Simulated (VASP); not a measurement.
# Li2MnO2 (Immm) in VASP: single point with PBEsol

Aim: the single point of Li2MnO2 with PBEsol.

All numbers are computed with VASP 6.6.1; they aren't measurements. Logs are shortened: lines on timing, memory, paths and dates and some standing lists are left out, and cuts for length are marked.

## 1. The structure

Symmetry: Immm, No. 71, orthorhombic system. The conventional cell has a = 2.792 Å, b = 3.843 Å, c = 8.951 Å, α = 90.00°, β = 90.00°, γ = 90.00°. Li (site symmetry mm2) has 4 O at 1.97 to 2.01 Å as nearest neighbours. Mn (site symmetry mmm) has 4 O at 1.91 Å as nearest neighbours. Around O (site symmetry mm2) lie 2 Mn at 1.91 Å and 4 Li at 1.97 to 2.01 Å.

The cell comes from a database or a generator and needn't be the stable form of this composition.

## 2. Single point, PBEsol, collinear spin, typed start

File INCAR:

```
  ALGO = Normal
  EDIFF = 1E-6
  ENCUT = 520
  GGA = PS
  ISIF = 2
  ISMEAR = 0
  ISPIN = 2
  LASPH = True
  LCHARG = True
  LELF = True
  LMAXMIX = 4
  LORBIT = 11
  LREAL = False
  LVHAR = True
  LWAVE = False
  MAGMOM = 0 0 0 0 3.91 3.91 0 0 0 0
  NBANDS = 46
  NELM = 150
  PREC = Accurate
  SIGMA = 0.1
```

File KPOINTS:

```
k-points
0
Gamma
  4 4 4
```

File POSCAR:

```
Li2MnO2
1.0
    2.3698955605     -4.4753666052     -0.1590178038
    2.3698955605      4.4753666052     -0.1590178038
   -1.1616652834      0.0000000000      4.6061920546
Li Mn O
4 2 4
Direct
    0.6940880985      0.3059119015      0.5000000000
    0.1940872625      0.8059127375      0.0000000000
    0.3059119015      0.6940880985      0.5000000000
    0.8059127375      0.1940872625      0.0000000000
    0.5000000000      0.5000000000      0.0000000000
    0.0000000000      0.0000000000      0.5000000000
    0.3950813591      0.1049209551      0.7500010161
    0.8950790449      0.6049186409      0.2499989839
    0.6049186409      0.8950790449      0.2499989839
    0.1049209551      0.3950813591      0.7500010161
```

Potentials or basis: VASP PAW PBE potentials, release 64 (Li_sv, Mn_pv, O).

Started as:

```bash
$ cat potpaw_PBE.64/Li_sv/POTCAR potpaw_PBE.64/Mn_pv/POTCAR potpaw_PBE.64/O/POTCAR > POTCAR
$ mpirun -np 1 vasp_std > vasp.out
```

OUTCAR:

```text
EDIFF = 1E-6
   ENCUT = 520
   GGA = PS
   ISIF = 2
   ISMEAR = 0
   ISPIN = 2
   LASPH = True
   LORBIT = 11
   LREAL = False
   NELM = 150
   PREC = Accurate

 ion  position               nearest neighbor table
   1  0.694  0.306  0.500-   7 1.97   8 1.97   9 2.01  10 2.01   4 2.58   4 2.58   3 2.58   3 2.58
                             6 2.74
   2  0.194  0.806  0.000-   7 1.97   8 1.97   9 2.01  10 2.01   3 2.58   3 2.58   4 2.58   4 2.58
                             5 2.74
   3  0.306  0.694  0.500-   9 1.97  10 1.97   7 2.01   8 2.01   2 2.58   2 2.58   1 2.58   1 2.58
                             6 2.74
   4  0.806  0.194  0.000-   9 1.97  10 1.97   7 2.01   8 2.01   1 2.58   1 2.58   2 2.58   2 2.58
                             5 2.74
   5  0.500  0.500  0.000-   7 1.91   8 1.91   9 1.91  10 1.91   2 2.74   4 2.74   6 2.79   6 2.79

   6  0.000  0.000  0.500-   7 1.91   8 1.91   9 1.91  10 1.91   1 2.74   3 2.74   5 2.79   5 2.79

   7  0.395  0.105  0.750-   5 1.91   6 1.91   2 1.97   1 1.97   4 2.01   3 2.01
   8  0.895  0.605  0.250-   5 1.91   6 1.91   2 1.97   1 1.97   4 2.01   3 2.01
   9  0.605  0.895  0.250-   5 1.91   6 1.91   4 1.97   3 1.97   2 2.01   1 2.01
  10  0.105  0.395  0.750-   5 1.91   6 1.91   4 1.97   3 1.97   2 2.01   1 2.01

  LATTYP: Found a base centered monoclinic cell.
 ALAT       =     4.7504490860
 B/A-ratio  =     1.8841867471
 C/A-ratio  =     0.9999934628
 COS(beta)  =    -0.3089068808

  Lattice vectors:

 A1 = (   2.3698955605,  -4.4753666052,  -0.1590178038)
 A2 = (   2.3698955605,   4.4753666052,  -0.1590178038)
 A3 = (  -1.1616652834,   0.0000000000,   4.6061920546)

Analysis of symmetry for initial positions (statically):
=====================================================================
 Subroutine PRICEL returns following result:

  LATTYP: Found a body centered orthorhombic cell.
 ALAT       =     2.7924572613
 B/A-ratio  =     1.3762143782
 C/A-ratio  =     3.2053250499
[... 12 lines left out ...]
 Subroutine GETGRP returns: Found  4 space group operations
 (whereof  4 operations were pure point group operations)
 out of a pool of  4 trial point group operations.

The static configuration has the point symmetry C_2h.

Analysis of symmetry for dynamics (positions and initial velocities):
=====================================================================
 Subroutine PRICEL returns following result:

  LATTYP: Found a body centered orthorhombic cell.
 ALAT       =     2.7924572613
 B/A-ratio  =     1.3762143782
 C/A-ratio  =     3.2053250499
[... 12 lines left out ...]
 Subroutine GETGRP returns: Found  4 space group operations
 (whereof  4 operations were pure point group operations)
 out of a pool of  4 trial point group operations.

The dynamic configuration has the point symmetry C_2h.

Analysis of structural, dynamic, and magnetic symmetry:
=====================================================================
 Subroutine PRICEL returns following result:

  LATTYP: Found a body centered orthorhombic cell.
 ALAT       =     2.7924572613
 B/A-ratio  =     1.3762143782
 C/A-ratio  =     3.2053250499
[... 12 lines left out ...]
 Subroutine GETGRP returns: Found  4 space group operations
 (whereof  4 operations were pure point group operations)
 out of a pool of  4 trial point group operations.

The overall configuration has the point symmetry C_2h.

 Subroutine INISYM returns: Found  4 space group operations
 (whereof  4 operations are pure point group operations),
 and found     2 'primitive' translations

----------------------------------------------------------------------------------------

                                     Primitive cell

  volume of cell :      48.0273

  direct lattice vectors                    reciprocal lattice vectors
    -2.369895561 -4.475366605  0.159017804    -0.199793551 -0.111722691  0.166711843
     2.369895560 -4.475366605 -0.159017804     0.229429346 -0.111722691  0.274960334
    -0.580832642  4.475366605  2.303096027     0.029635795  0.000000000  0.441672177

  length of vectors
     5.066616019  5.066616019  5.066608740     0.283182382  0.375130604  0.442665328

  position of ions in fractional coordinates (direct lattice)
     0.194088099  0.194088099  0.000000000
     0.805912738  0.805912738  1.000000000
     0.500000000  0.500000000  0.000000000
     0.645080061  0.145082375  0.500002032
     0.354919939  0.854917625  0.499997968

  ion indices of the primitive-cell ions
   primitive index   ion index
                 1           1
                 2           4
                 3           6
                 4           7
                 5           9

----------------------------------------------------------------------------------------

 KPOINTS: k-points

Automatic generation of k-mesh.
 Grid dimensions read from file:
 generate k-points for:    4    4    4

 Generating k-lattice:

  Cartesian coordinates                     Fractional coordinates (reciprocal lattice)
     0.053652862 -0.027930673  0.013531061     0.250000000  0.000000000  0.000000000
     0.053652862  0.027930673  0.013531061     0.000000000  0.250000000  0.000000000
     0.003704474  0.000000000  0.055209022     0.000000000  0.000000000  0.250000000

  Length of vectors
     0.061982592  0.061982592  0.055333166

  Shift w.r.t. Gamma in fractional coordinates (k-lattice)
     0.000000000  0.000000000  0.000000000

 Subroutine IBZKPT returns following result:
 ===========================================

 Found     24 irreducible k-points:

 Following reciprocal coordinates:
            Coordinates               Weight
  0.000000  0.000000  0.000000      1.000000
  0.250000  0.000000  0.000000      4.000000
  0.500000  0.000000  0.000000      2.000000
  0.250000  0.250000  0.000000      2.000000
  0.500000  0.250000  0.000000      4.000000
 -0.250000  0.250000  0.000000      2.000000
[... 16 lines left out ...]
 -0.250000  0.250000  0.500000      2.000000
  0.500000  0.500000  0.500000      1.000000
   k-points           NKPTS =     24   k-points in BZ     NKDIM =     24   number of bands    NBANDS=     46
   number of dos      NEDOS =    301   number of ions     NIONS =     10
   total plane-waves  NPLWV =  57600
   dimension x,y,z NGX =    40 NGY =   40 NGZ =   36
   dimension x,y,z NGXF=    80 NGYF=   80 NGZF=   72
   ions per type =               4   2   4
   NGX,Y,Z   is equivalent  to a cutoff of  13.12, 13.12, 12.60 a.u.
   NGXF,Y,Z  is equivalent  to a cutoff of  26.25, 26.25, 25.20 a.u.
 SYSTEM =  unknown system
   PREC   = accura    normal or accurate (medium, high low for compatibility)
   ISTART =      0    job   : 0-new  1-cont  2-samecut
   ICHARG =      2    charge: 1-file 2-atom 10-const
   ISPIN  =      2    spin polarized calculation?
   LNONCOLLINEAR =      F non collinear calculations
   LSORBIT =      F    spin-orbit coupling
   LASPH  =      T    aspherical Exc in radial PAW
   ENCUT  =  520.0 eV  38.22 Ry    6.18 a.u.   9.42  9.42  8.83*2*pi/ulx,y,z
   NELM   =    150;   NELMIN=  2; NELMDL= -5     # of ELM steps
   EDIFF  = 0.1E-05   stopping-criterion for ELM
   LREAL  =      F    real-space projection
   EDIFFG = 0.1E-04   stopping-criterion for IOM
   NSW    =      0    number of steps for IOM
   IBRION =     -1    ionic relax: 0-MD 1-quasi-New 2-CG
   NFREE  =      0    steps in history (QN), initial steepest desc. (CG)
   ISIF   =      2    stress and relaxation
   ISYM   =      2    0-nonsym 1-usesym 2-fastsym
   POTIM  = 0.5000    time-step for ionic-motion
   TEBEG  =    0.0;   TEEND  =   0.0 temperature during run
   PSTRESS=    0.0 pullay stress
   NELECT =      62.0000    total number of electrons
   NUPDOWN=      -1.0000    fix difference up-down
   EMIN   =  10.00;   EMAX   =-10.00  energy-range for DOS
   EFERMI =   0.00;   METHOD = LEGACY
   ISMEAR =     0;   SIGMA  =   0.10  broadening in eV -4-tet -1-fermi 0-gaus
   EFERMI_NEDOS =   21; number of points for ismear=-14 and -15
   IALGO  =     38    algorithm
   IMIX   =      4    mixing-type and parameters
     AMIX     =   0.40;   BMIX     =  1.00
     AMIX_MAG =   1.60;   BMIX_MAG =  1.00
  volume/ion in A,a.u.               =       9.61        64.82
  Fermi-wavevector in a.u.,A,eV,Ry     =   1.414814  2.673612 27.234779  2.001700
  Thomas-Fermi vector in A             =   2.536318
   LORBIT       =     11    0 simple, 1 ext, 2 COOP (PROOUT), +10 PAW based schemes
   GGA     = PS    functional components
   LHFCALC =     F    Hartree Fock is set to
   AEXX    =    0.0000 exact exchange contribution
   IVDW    =     0    specifies the selected vdW correction
   LEPSILON=     F    determine dielectric tensor
   LRPA    =     F    only Hartree local field effects (RPA)
 spin polarized calculation
 Gauss-broadening in eV      SIGMA  =   0.10
  energy-cutoff  :      520.00
  volume of cell :       96.05
 maximum number of plane-waves:      2614
 NGX is ok and might be reduce to    40
   NGX = 19   NGY = 19   NGZ = 17

 number of electron      62.0000014 magnetization       6.0001408

 Free energy of the ion-electron system (eV)
  ---------------------------------------------------
  ext. energy  EPLUGINS =         0.00000000
  ---------------------------------------------------
  free energy    TOTEN  =       -65.33504331 eV

  energy without entropy =      -65.32119738  energy(sigma->0) =      -65.32812035

 E-fermi :   5.6586     XC(G=0): -10.7483

 val. band max:        5.6410779729   @ k =   0.5000   0.2500   0.2500
 cond. band min:       5.6811227271   @ k =   0.5000   0.2500   0.0000
 fundamental gap:      0.0400447542
 Fermi energy:         5.6585814670

 spin component 1

 k-point     1 :       0.0000    0.0000    0.0000
  band No.  band energies     occupation
      1     -44.9803      1.00000
      2     -44.8318      1.00000
      3     -44.8027      1.00000
      4     -44.7783      1.00000
      5     -44.1575      1.00000
      6     -44.1472      1.00000
[... 1093 lines left out ...]
     42      12.1841      0.00000
     43      14.8071      0.00000
 Fermi energy:         5.6585814670

 spin component 2

 k-point     1 :       0.0000    0.0000    0.0000
  band No.  band energies     occupation
      1     -42.0001      1.00000
      2     -41.8488      1.00000
      3     -41.8270      1.00000
      4     -41.8178      1.00000
      5     -40.9791      1.00000
      6     -40.9674      1.00000
[... 1093 lines left out ...]
     42      12.4726      0.00000
     43      15.3291      0.00000
 [bands above 43 left out]

------------------------ aborting loop because EDIFF is reached ----------------------------------------

  FORCE on cell =-STRESS in cart. coord.  units (eV):
  Direction    XX          YY          ZZ          XY          YZ          ZX
  --------------------------------------------------------------------------------------
  -------------------------------------------------------------------------------------
  Total        0.2231580      0.2418537      0.2419444      0.0000000      0.0000000      0.0426598
  in kB        3.7222483      4.0340903      4.0356024      0.0000000      0.0000000      0.7115596
  external PRESSURE =       3.9306470 kB  Pullay stress =       0.0000000 kB

 VOLUME and BASIS-vectors are now :
 -----------------------------------------------------------------------------
  energy-cutoff  :      520.00
  volume of cell :       96.05
      direct lattice vectors                 reciprocal lattice vectors
     2.369895560 -4.475366605 -0.159017804     0.214611448 -0.111722691  0.054124245
     2.369895560  4.475366605 -0.159017804     0.214611448  0.111722691  0.054124245
    -1.161665283  0.000000000  4.606192055     0.014817898  0.000000000  0.220836089

 POSITION                                       TOTAL-FORCE (eV/Angst)
 -----------------------------------------------------------------------------------
      1.78906     -1.73723      2.14408        -0.000000      0.026577      0.000000
      2.36990      2.73814     -0.15902         0.000000      0.026577     -0.000000
      1.78906      1.73723      2.14408         0.000000     -0.026577     -0.000000
      2.36990     -2.73814     -0.15902         0.000000     -0.026577     -0.000000
      2.36990      0.00000     -0.15902         0.000000      0.000000      0.000000
     -0.58083      0.00000      2.30310         0.000000      0.000000      0.000000
      0.31370     -1.29857      3.37514        -0.000000     -0.047803     -0.000000
      3.26442     -1.29857      0.91302         0.000000     -0.047803      0.000000
      3.26442      1.29857      0.91302         0.000000      0.047803      0.000000
      0.31370      1.29857      3.37514        -0.000000      0.047803     -0.000000
 -----------------------------------------------------------------------------------
    total drift:                               -0.000000      0.000000      0.000000

  FREE ENERGIE OF THE ION-ELECTRON SYSTEM (eV)
  ---------------------------------------------------
  free  energy   TOTEN  =       -65.3350433109 eV

  energy  without entropy=      -65.3211973799  energy(sigma->0) =      -65.32812035

 total charge

# of ion       s       p       d       tot
------------------------------------------
    1        2.027   0.076   0.000   2.104
    2        2.027   0.076   0.000   2.104
    3        2.027   0.076   0.000   2.104
    4        2.027   0.076   0.000   2.104
    5        0.346   6.333   5.075  11.754
    6        0.346   6.333   5.075  11.754
    7        1.548   3.493   0.000   5.041
    8        1.548   3.493   0.000   5.041
    9        1.548   3.493   0.000   5.041
   10        1.548   3.493   0.000   5.041
--------------------------------------------------
tot         14.994  26.944  10.151  52.089

 magnetization (x)

# of ion       s       p       d       tot
------------------------------------------
    1       -0.001  -0.002   0.000  -0.003
    2       -0.001  -0.002   0.000  -0.003
    3       -0.001  -0.002   0.000  -0.003
    4       -0.001  -0.002   0.000  -0.003
    5        0.024   0.017   2.821   2.862
    6        0.024   0.017   2.821   2.862
    7       -0.002   0.054   0.000   0.053
    8       -0.002   0.054   0.000   0.053
    9       -0.002   0.054   0.000   0.053
   10       -0.002   0.054   0.000   0.053
--------------------------------------------------
tot          0.038   0.243   5.641   5.922
```

Run time: 6.7 min. Hardware: 1 thread of AMD EPYC 7R13 (Zen 3), shared host; peak memory 0.32 GiB.

Results:

```yaml
Free_energy: -65.3350 eV
Largest_force: 0.048 eV/Å
Band_gap_on_the_k_mesh: none (metal or under the smearing width)
Net_moment: 6.00 μB per cell
Site_moments: Li -0.00; Mn +2.86; O +0.05 μB
Valence_electrons_inside_the_program's_atomic_spheres: Li 2.10; Mn 11.75; O 5.04
```

Forces in eV/Å, atoms in the order of the input:
```
Li   0.000  0.027  0.000
Li   0.000  0.027  0.000
Li   0.000 -0.027  0.000
Li   0.000 -0.027  0.000
Mn   0.000  0.000  0.000
Mn   0.000  0.000  0.000
O    0.000 -0.048  0.000
O    0.000 -0.048  0.000
O    0.000  0.048  0.000
O    0.000  0.048  0.000
```

Caveat: the k mesh is coarse (spacing up to 0.39 Å⁻¹), so the values aren't converged; the cutoff is under 1.25 times the usual one of these potentials, so pressure, stress and relaxed cells hold a basis-set (Pulay) error; the PAW data sets were made with another functional, which shifts forces and pressure a little; semilocal functionals often make such compounds metallic where correlation or magnetic order opens a gap, which also shifts bond lengths. With open d or f shells a metallic result of PBEsol can be an artefact of self-interaction; +U or a hybrid may open a gap.
